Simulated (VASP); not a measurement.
Here is a VASP 6.6.1 calculation.

Contents of INCAR:

```
SYSTEM = CuTe
PREC = Accurate ; ENCUT = 600
EDIFF = 1E-7 ; ISMEAR = 0
SIGMA = 0.03 ; LREAL = .FALSE.
LASPH = .TRUE. ; NELM = 80
ALGO = Normal ; ISIF = 3
LWAVE = .FALSE. ; LCHARG = .FALSE.
GGA = PE ; IVDW = 12
IBRION = 2 ; NSW = 90
EDIFFG = -0.005 ; LATTICE_CONSTRAINTS = .TRUE. .TRUE. .FALSE.
KPAR = 2
```

The input KPOINTS:

```
regular mesh
0
G
  10 8 1
  0 0 0
```

The input POSCAR:

```
CuTe                                    
1.0
    3.2132643761      0.0000000000      0.0000000000
    0.0000000000      3.9211621269      0.0000000000
    0.0000000000      0.0000000000     21.8772744000
  Te              Cu            
     2     2
Direct
     0.0000000000000000    0.0000000000000000    0.4107910759831523
     0.5000000000000000    0.5000000000000000    0.5892089240168479
     0.0000000000000000    0.5000000000000000    0.4882380670929694
     0.5000000000000000    0.0000000000000000    0.5117619329070305
```

Potentials or basis: VASP PAW PBE potentials, release 64 (Te, Cu).

The run is started by

```console
$ cat potpaw_PBE.64/Te/POTCAR potpaw_PBE.64/Cu/POTCAR > POTCAR
$ mpirun -np 2 vasp_std > vasp.out
```

Estimate the relaxed cell.

a = 3.215 Å, b = 3.921 Å, c = 21.877 Å, α = 90.00°, β = 90.00°, γ = 90.00°.

What does it give for the space group after relaxing (to 0.05 Å)?

Pmmn (No. 59).

Final structure:
```
CELL_PARAMETERS angstrom
3.21524 0.00000 0.00000
0.00000 3.92135 0.00000
0.00000 0.00000 21.87727
ATOMIC_POSITIONS crystal
Te 0.00000 0.00000 0.41078
Te 0.50000 0.50000 0.58922
Cu 0.00000 0.50000 0.48824
Cu 0.50000 0.00000 0.51176
```

The run has no spin-orbit coupling, so splittings on Te are missing.

Cost: the PBE+D3(BJ) cell relaxation behind this (4 atoms in its input) took 2.9 min on 2 MPI ranks of AMD EPYC 9R45 (Zen 5). The host was shared with other jobs.
